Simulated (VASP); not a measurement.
## LaOF: the relaxed cell at several levels

Aim: relax LaOF at several levels and hold each cell against experiment. The levels: PBEsol, LDA, PBE, r2SCAN and PBEsol + D3(BJ). The start is a cell from a database of measured crystal structures.

Method: PBEsol; plane waves and PAW (La, O, F), in the first sound run; inputs show where later runs differ, in VASP 6.6.1.

### 1. The starting structure

Before any relaxation, the start is as follows. Symmetry: P4/nmm, No. 129, tetragonal system. The conventional cell has a = 4.085 Å, b = 4.085 Å, c = 5.830 Å, α = 90.00°, β = 90.00°, γ = 90.00°. Nearest to La lie 4 O at 2.40 Å and 4 F at 2.63 Å. O has 4 La at 2.40 Å nearest. Nearest to F lie 4 La at 2.63 Å. Farther neighbours and most contacts between anions are not listed.

Structure file:

```cif
data_structure
_symmetry_space_group_name_H-M 'P4/nmm:1'
_symmetry_Int_Tables_number 129
_cell_length_a 4.0847
_cell_length_b 4.0847
_cell_length_c 5.8295
_cell_angle_alpha 90.000
_cell_angle_beta 90.000
_cell_angle_gamma 90.000
_cell_volume 97.26
loop_
_atom_site_label
_atom_site_type_symbol
_atom_site_symmetry_multiplicity
_atom_site_Wyckoff_symbol
_atom_site_fract_x
_atom_site_fract_y
_atom_site_fract_z
_atom_site_occupancy
La1 La 2 c 0.50000 0.00000 0.78490 1
O1 O 2 a 0.00000 0.00000 0.00000 1
F1 F 2 b 0.00000 0.00000 0.50000 1
```

### 2. Relaxation with PBEsol

The start need not lie at this functional's minimum. ISIF = 3 frees volume, shape and positions, and EDIFFG sets the threshold on forces and stress at which the search stops. PBEsol restores the gradient expansion of exchange and is tuned for the cells of solids.

Input file INCAR:

```
SYSTEM = LaOF
PREC = Accurate
ENCUT = 560
EDIFF = 1E-06
NELM = 100
ISMEAR = -1
SIGMA = 0.05
LREAL = .FALSE.
ALGO = Normal
GGA = PS
NBANDS = 30
LASPH = .TRUE.
LORBIT = 11
LWAVE = .FALSE.
LCHARG = .FALSE.
KPAR = 2
IBRION = 2
NSW = 60
ISIF = 3
EDIFFG = -0.01
```

Input file POSCAR:

```
LaOF
1.0
    4.0847000000      0.0000000000      0.0000000000
    0.0000000000      4.0847000000      0.0000000000
    0.0000000000      0.0000000000      5.8295000000
La O F
2 2 2
Direct
    0.5000000000      0.0000000000      0.7849000000
    0.0000000000      0.5000000000      0.2151000000
    0.0000000000      0.0000000000      0.0000000000
    0.5000000000      0.5000000000      0.0000000000
    0.0000000000      0.0000000000      0.5000000000
    0.5000000000      0.5000000000      0.5000000000
```

Input file KPOINTS:

```
Automatic mesh
0
Gamma
6 6 4
0 0 0
```

PAW data sets: La, O and F (PBE family, release 64).

On the command line:

```bash
mpirun -np 2 vasp_std
```

The program printed:

```text
[banner, memory and clock lines left out]
running    2 mpi-ranks, on    1 nodes
 distrk:  each k-point on    1 cores,    2 groups
 distr:  one band on    1 cores,    1 groups

 POSCAR found type information on POSCAR LaO F
 POSCAR found :  3 types and       6 ions
|                                                                             |
|               ----> ADVICE to this user running VASP <----                  |
|                                                                             |
|     You enforced a specific xc type in the INCAR file but a different       |
|     [... a line on the potential file left out ...]
|     I HOPE YOU KNOW WHAT YOU ARE DOING!                                     |
|                                                                             |

 LDA part: xc-table for (Slater+PW92), standard interpolation
 POSCAR, INCAR and KPOINTS ok, starting setup
 FFT: planning ... GRIDC
 FFT: planning ... GRID_SOFT
 FFT: planning ... GRID
 WAVECAR not read
 entering main loop
       N       E                     dE             d eps       ncg     rms          rms(c)
DAV:   1     0.629627850756E+03    0.62963E+03   -0.20088E+04  1840   0.262E+03
DAV:   2     0.150159508586E+03   -0.47947E+03   -0.45241E+03  2304   0.415E+02
DAV:   3    -0.180507984156E+02   -0.16821E+03   -0.16270E+03  2788   0.240E+02
DAV:   4    -0.516885558121E+02   -0.33638E+02   -0.32809E+02  3342   0.956E+01
DAV:   5    -0.534949179540E+02   -0.18064E+01   -0.18014E+01  2856   0.265E+01    0.135E+01
DAV:   6    -0.483545716771E+02    0.51403E+01   -0.38017E+01  2888   0.380E+01    0.622E+00
DAV:   7    -0.484739130009E+02   -0.11934E+00   -0.42095E+00  3432   0.180E+01    0.355E+00
DAV:   8    -0.484268111359E+02    0.47102E-01   -0.11857E+00  3048   0.740E+00    0.163E+00
DAV:   9    -0.483960351215E+02    0.30776E-01   -0.13902E-01  3088   0.302E+00    0.831E-01
DAV:  10    -0.483921501550E+02    0.38850E-02   -0.14234E-01  2864   0.234E+00    0.226E-01
DAV:  11    -0.483949716710E+02   -0.28215E-02   -0.21816E-02  2920   0.114E+00    0.166E-01
DAV:  12    -0.483948495788E+02    0.12209E-03   -0.27605E-03  3208   0.485E-01    0.861E-02
DAV:  13    -0.483948134722E+02    0.36107E-04   -0.93672E-04  2872   0.191E-01    0.271E-02
DAV:  14    -0.483948631827E+02   -0.49710E-04   -0.41471E-04  3312   0.134E-01    0.262E-02
DAV:  15    -0.483948600092E+02    0.31735E-05   -0.62412E-05  2880   0.537E-02    0.220E-02
DAV:  16    -0.483948514906E+02    0.85186E-05   -0.53495E-05  2936   0.488E-02    0.418E-03
DAV:  17    -0.483948524413E+02   -0.95066E-06   -0.17552E-05  2816   0.276E-02    0.633E-03
DAV:  18    -0.483948522198E+02    0.22148E-06   -0.85996E-07  1496   0.115E-02
   1 F= -.48394852E+02 E0= -.48394852E+02  d E =-.483949E+02
 curvature:   0.00 expect dE= 0.000E+00 dE for cont linesearch  0.000E+00
 trial: gam= 0.00000 g(F)=  0.157E-02 g(S)=  0.124E+00 ort = 0.000E+00 (trialstep = 0.100E+01)
 search vector abs. value=  0.126E+00
 bond charge predicted
       N       E                     dE             d eps       ncg     rms          rms(c)
DAV:   1    -0.494045908110E+02   -0.10097E+01   -0.27949E+01  2478   0.409E+01    0.755E+00
DAV:   2    -0.485100321848E+02    0.89456E+00   -0.44161E+00  2868   0.175E+01    0.184E+00
DAV:   3    -0.484240762770E+02    0.85956E-01   -0.31804E-01  2902   0.571E+00    0.728E-01
DAV:   4    -0.484057921106E+02    0.18284E-01   -0.16579E-01  2896   0.422E+00    0.371E-01
DAV:   5    -0.484048753179E+02    0.91679E-03   -0.26957E-02  3362   0.152E+00    0.198E-01
DAV:   6    -0.484048617044E+02    0.13613E-04   -0.39910E-03  3256   0.538E-01    0.106E-01
DAV:   7    -0.484053760382E+02   -0.51433E-03   -0.14961E-03  3248   0.266E-01    0.821E-02
DAV:   8    -0.484053677627E+02    0.82755E-05   -0.11580E-03  3224   0.211E-01    0.286E-02
DAV:   9    -0.484053865851E+02   -0.18822E-04   -0.12587E-04  3234   0.838E-02    0.149E-02
DAV:  10    -0.484053961570E+02   -0.95719E-05   -0.38752E-05  3424   0.401E-02    0.668E-03
DAV:  11    -0.484053984419E+02   -0.22849E-05   -0.91071E-06  2898   0.179E-02    0.402E-03
DAV:  12    -0.484053986727E+02   -0.23077E-06   -0.43657E-06  2336   0.178E-02
   2 F= -.48405399E+02 E0= -.48405399E+02  d E =-.105465E-01
[...]
3 F= -.48430128E+02 E0= -.48430128E+02  d E =-.352755E-01
 curvature:  -0.27 expect dE=-0.123E-02 dE for cont linesearch -0.345E-06
 trial: gam= 0.03355 g(F)=  0.453E-02 g(S)=  0.939E-04 ort = 0.403E-03 (trialstep = 0.910E+00)
 search vector abs. value=  0.479E-02
 bond charge predicted
       N       E                     dE             d eps       ncg     rms          rms(c)
DAV:   1    -0.484330467057E+02   -0.29198E-02   -0.50820E-01  2790   0.491E+00    0.434E-01
DAV:   2    -0.484322994310E+02    0.74727E-03   -0.41691E-02  2762   0.162E+00    0.112E-01
DAV:   3    -0.484323381755E+02   -0.38745E-04   -0.29465E-03  3368   0.538E-01    0.645E-02
DAV:   4    -0.484322763610E+02    0.61814E-04   -0.67858E-04  2928   0.243E-01    0.302E-02
DAV:   5    -0.484322864672E+02   -0.10106E-04   -0.18267E-04  3376   0.821E-02    0.169E-02
DAV:   6    -0.484322866906E+02   -0.22342E-06   -0.30829E-05  3024   0.435E-02    0.108E-02
DAV:   7    -0.484322916706E+02   -0.49800E-05   -0.10194E-05  2944   0.270E-02    0.306E-03
DAV:   8    -0.484322922356E+02   -0.56501E-06   -0.12393E-06  1552   0.126E-02
   4 F= -.48432292E+02 E0= -.48432292E+02  d E =-.216455E-02
 trial-energy change:   -0.002165  1 .order   -0.002155   -0.004222   -0.000087
 step:   0.9289(harm=  0.9292)  dis= 0.00952  next Energy=   -48.432293 (dE=-0.217E-02)
 reached required accuracy - stopping structural energy minimisation
```

It took 80 s on 2 MPI ranks of Intel Xeon 6975P-C (Granite Rapids), shared host; peak memory 0.55 GiB; 2.6 min of CPU time.

The logs omit lines about the potential files and the build; timing stands in the text.

From OUTCAR (step 2):

```text
ion  position               nearest neighbor table
   1  0.500  0.000  0.785-   3 2.40   4 2.40   4 2.40   3 2.40   5 2.63   6 2.63   6 2.63   5 2.63

  LATTYP: Found a simple tetragonal cell.
 ALAT       =     4.0847000000
 C/A-ratio  =     1.4271549930

 Subroutine GETGRP returns: Found 16 space group operations
 (whereof  8 operations were pure point group operations)

The static configuration has the point symmetry D_2d.
 The point group associated with its full space group is D_4h.

 Found     30 irreducible k-points:

   k-points           NKPTS =     30   k-points in BZ     NKDIM =     30   number of bands    NBANDS=     30

   dimension x,y,z NGX =    32 NGY =   32 NGZ =   48
   dimension x,y,z NGXF=    64 NGYF=   64 NGZF=   96

   ENCUT  =  560.0 eV  41.16 Ry    6.42 a.u.   7.88  7.88 11.25*2*pi/ulx,y,z

   NELECT =      48.0000    total number of electrons

 k-points in reciprocal lattice and weights: Automatic mesh
   0.00000000  0.00000000  0.00000000       0.007
   0.16666667  0.00000000  0.00000000       0.028
   0.33333333  0.00000000  0.00000000       0.028
   0.50000000  0.00000000  0.00000000       0.014
   0.16666667  0.16666667  0.00000000       0.028
   0.33333333  0.16666667  0.00000000       0.056
   0.50000000  0.16666667  0.00000000       0.028
   0.33333333  0.33333333  0.00000000       0.028
   0.50000000  0.33333333  0.00000000       0.028
[...]
0.50000000  0.33333333  0.50000000       0.028
   0.50000000  0.50000000  0.50000000       0.007

 average (electrostatic) potential at core
       1 -95.8410       2 -95.8410       3 -67.8005       4 -67.8005       5 -73.3209
       6 -73.3209

 E-fermi :   5.8638

 k-point     1 :       0.0000    0.0000    0.0000
  band No.  band energies     occupation
    ...
     20       3.3384      2.00000
     21       3.3384      2.00000
     22       3.5467      2.00000
     23       4.3760      2.00000
     24       4.3760      2.00000
     25       9.7242      0.00000
     26       9.8540      0.00000
     27      10.0197      0.00000
     28      10.3174      0.00000
     29      10.3174      0.00000
    ...

 k-point     2 :       0.1667    0.0000    0.0000
  band No.  band energies     occupation
    ...
     20       3.3197      2.00000
     21       3.5087      2.00000
     22       3.5341      2.00000
     23       4.1752      2.00000
     24       4.3721      2.00000
     25       9.7457      0.00000
     26      10.0363      0.00000
     27      10.1115      0.00000
     28      10.3282      0.00000
     29      10.3450      0.00000
    ...

 k-point     3 :       0.3333    0.0000    0.0000
  band No.  band energies     occupation
    ...
     20       3.3149      2.00000
     21       3.4922      2.00000
     22       3.7649      2.00000
     23       3.9005      2.00000
     24       4.4331      2.00000
     25       9.5976      0.00000
     26      10.1203      0.00000
     27      10.2706      0.00000
     28      10.3546      0.00000
     29      10.3583      0.00000
    ...

  Total       -0.0187686     -0.0187686     -0.0107154      0.0000000      0.0000000      0.0000000
  in kB       -0.3195587     -0.3195587     -0.1824442      0.0000000      0.0000000      0.0000000
  external PRESSURE =      -0.2738539 kB  Pullay stress =       0.0000000 kB

  energy-cutoff  :      560.00
  volume of cell :       94.10
      direct lattice vectors                 reciprocal lattice vectors
     4.037436747  0.000000000  0.000000000     0.247681899  0.000000000  0.000000000
     0.000000000  4.037436747  0.000000000     0.000000000  0.247681899  0.000000000
    -0.000000000  0.000000000  5.772705082    -0.000000000  0.000000000  0.173229012

 POSITION                                       TOTAL-FORCE (eV/Angst)
 -----------------------------------------------------------------------------------
      2.01872      0.00000      4.52498         0.000000     -0.000000     -0.002060
     -0.00000      2.01872      1.24773        -0.000000     -0.000000      0.002060
     -0.00000      4.03744      5.77271         0.000000     -0.000000      0.000000
      2.01872      2.01872      0.00000        -0.000000      0.000000      0.000000
     -0.00000      0.00000      2.88635        -0.000000      0.000000      0.000000
      2.01872      2.01872      2.88635         0.000000     -0.000000      0.000000
 -----------------------------------------------------------------------------------
    total drift:                                0.000000     -0.000000     -0.000000

  FREE ENERGIE OF THE ION-ELECTRON SYSTEM (eV)
  ---------------------------------------------------
  free  energy   TOTEN  =       -48.4322922356 eV

  energy  without entropy=      -48.4322922356  energy(sigma->0) =      -48.43229224

 reached required accuracy - stopping structural energy minimisation

 total charge
# of ion       s       p       d       f       tot
--------------------------------------------------
    1        2.031   5.690   0.622   0.249   8.592
    2        2.031   5.690   0.622   0.249   8.592
    3        1.561   3.456   0.000   0.000   5.017
    4        1.561   3.456   0.000   0.000   5.017
    5        1.730   4.351   0.000   0.000   6.081
    6        1.730   4.351   0.000   0.000   6.081
--------------------------------------------------
tot         10.645  26.993   1.243   0.498  39.379

[... 3 further parts left out ...]
```

CONTCAR:

```
LaOF
   1.00000000000000
     4.0374367474809540    0.0000000000000000    0.0000000000000000
     0.0000000000000000    4.0374367474809540    0.0000000000000000
    -0.0000000000000000    0.0000000000000000    5.7727050823729975
  La              O               F
     2     2     2
Direct
     0.5000000000000000    0.0000000000000000    0.7838575859999464
     0.0000000000000000    0.5000000000000000    0.2161424140000535
     0.0000000000000000    1.0000000000000000    1.0000000000000000
     0.5000000000000000    0.5000000000000000    0.0000000000000000
     0.0000000000000000    0.0000000000000000    0.5000000000000000
     0.5000000000000000    0.5000000000000000    0.5000000000000000
```

The gap is read on the k-mesh alone, so it is an upper bound where the band edges lie off the mesh. The PAW data sets were made with PBE, which is usual practice but a small mismatch for other functionals. The run keeps the 16 symmetry operations of its start, so it cannot find a distortion of lower symmetry.

Step by step:

```
step  energy less that of the first step (eV)  largest force (eV/Å)  pressure (GPa)  volume (Å³)
   1                                   0.0000                0.1275           -3.73        97.26
   2                                  -0.0105                0.5254            3.28        92.04
   3                                  -0.0353                0.2167           -0.09        94.37
   4                                  -0.0374                0.0021           -0.03        94.10
```

```
conventional cell, symmetrised  before  after  change
                         a (Å)   4.085  4.037  -1.2 %
                         b (Å)   4.085  4.037  -1.2 %
                         c (Å)   5.830  5.773  -1.0 %
              volume (Å³/atom)   16.21  15.68  -3.3 %
```

The relaxed structure:

```
La O F
1.0
     4.03744    0.00000    0.00000
     0.00000    4.03744    0.00000
     0.00000    0.00000    5.77271
La O F
2 2 2
Direct
  0.50000 0.00000 0.78386
  0.00000 0.50000 0.21614
  0.00000 0.00000 0.00000
  0.50000 0.50000 0.00000
  0.00000 0.00000 0.50000
  0.50000 0.50000 0.50000
```

This step gave:

```yaml
electrons: 48
bands: 30
irreducible_k_points: 30
symmetry_operations: 16
free_energy_toten: -48.43 eV
fermi_energy: 5.864 eV
pressure: -0.02739 GPa
metallic: no
valence_top_at_k: 0.3333, 0.3333, 0.5
conduction_bottom_at_k: 0.5, 0.5, 0.5
least_direct_gap_at_k: 0.3333, 0.3333, 0.5
scf_cycles_over_all_ionic_steps: 49
gap_on_the_k_mesh: 4.710 eV
least_direct_gap_on_the_k_mesh: 4.738 eV
```

It ends with a largest force of 0.002 eV/Å and a pressure of -0.03 GPa. The volume lies -3.3 % from that of the database's start, which holds the thermal and zero-point expansion of its experiment. The conventional cell has a = 4.037 and c = 5.773 Å.

(Continued in part 2 of 3.)

[Lines on the potential files, build, host, timing and source positions are cut from VASP's logs without a mark.]

[Logs are printed without paths, hosts, clocks, repeated set-up lines and the standing remarks that a program may print on its own settings, such as how far it seeks lower states.]

[Hosts, paths, dates, database ids (printed as entryN), source tags and the programs' standing remarks are cut or masked in the printed files.]

[A measured line is paired with the nearest computed mode of its activity, which favours agreement.]

[In band tables of VASP the shares of atoms and orbitals are scaled to a sum of 1 inside the atoms' spheres.]
